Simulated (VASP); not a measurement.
Here is a VASP 6.6.1 calculation.

File INCAR:

```
SYSTEM = BaAl9Fe2
PREC     = Accurate       ! precision mode
ENCUT    = 520            ! plane-wave cutoff, eV
EDIFF    = 1E-6           ! SCF threshold, eV
ISMEAR   = 0              ! smearing method
SIGMA    = 0.1            ! smearing width, eV
LREAL    = .FALSE.        ! projectors in reciprocal space
LASPH    = .TRUE.         ! aspherical terms in the spheres
NELM     = 100            ! most SCF steps
ALGO     = Fast           ! electronic algorithm
ISIF     = 2              ! what is computed and relaxed
LWAVE    = .FALSE.        ! write WAVECAR
LCHARG   = .FALSE.        ! write CHGCAR
GGA      = PE             ! functional
NBANDS   = 38             ! bands
```

The input KPOINTS:

```
Automatic mesh
0
G
  6 6 10
  0 0 0
```

The input POSCAR:

```
BaAl9Fe2
1.0
    8.0022823096      0.0000000000      0.0000000000
   -4.0011411548      6.9301797684      0.0000000000
    0.0000000000      0.0000000000      3.9452507915
Ba Al Fe
1 9 2
Direct
    0.0000000000      0.0000000000      0.0000000000
    0.5000000000      0.0000000000      0.0000000000
    0.5000000000      0.5000000000      0.0000000000
    0.0000000000      0.5000000000      0.0000000000
    0.2165612668      0.4331225336      0.5000000000
    0.7834387332      0.2165612668      0.5000000000
    0.4331225336      0.2165612668      0.5000000000
    0.5668774664      0.7834387332      0.5000000000
    0.2165612668      0.7834387332      0.5000000000
    0.7834387332      0.5668774664      0.5000000000
    0.6666666667      0.3333333333      0.0000000000
    0.3333333333      0.6666666667      0.0000000000
```

Potentials or basis: VASP PAW PBE potentials, release 64 (Ba_sv, Al, Fe).

Command:

```bash
$ cat potpaw_PBE.64/Ba_sv/POTCAR potpaw_PBE.64/Al/POTCAR potpaw_PBE.64/Fe/POTCAR > POTCAR
$ mpirun -np 1 vasp_std > vasp.out
```

Question: Estimate the pressure.

Answer: 0.1 GPa.

Question: Estimate the largest force.

Answer: 0.023 eV/Å.

Forces in eV/Å, atoms in the order of the input:
```
Ba   0.000  0.000  0.000
Al   0.000  0.000  0.000
Al   0.000  0.000  0.000
Al   0.000  0.000  0.000
Al   0.000  0.023  0.000
Al  -0.020  0.011  0.000
Al   0.020  0.011  0.000
Al  -0.020 -0.011  0.000
Al   0.020 -0.011  0.000
Al   0.000 -0.023  0.000
Fe   0.000  0.000  0.000
Fe   0.000  0.000  0.000
```

Spin-orbit coupling is left out, which matters for the levels of Ba. Spin polarisation is off, so any magnetic state and its effect on volume and gap are missing.

Cost: the PBE single point behind this (12 atoms in its input) took 6.2 min of wall time on one MPI rank of AMD EPYC 9R45 (Zen 5). The host was shared with other jobs, which can slow a run.
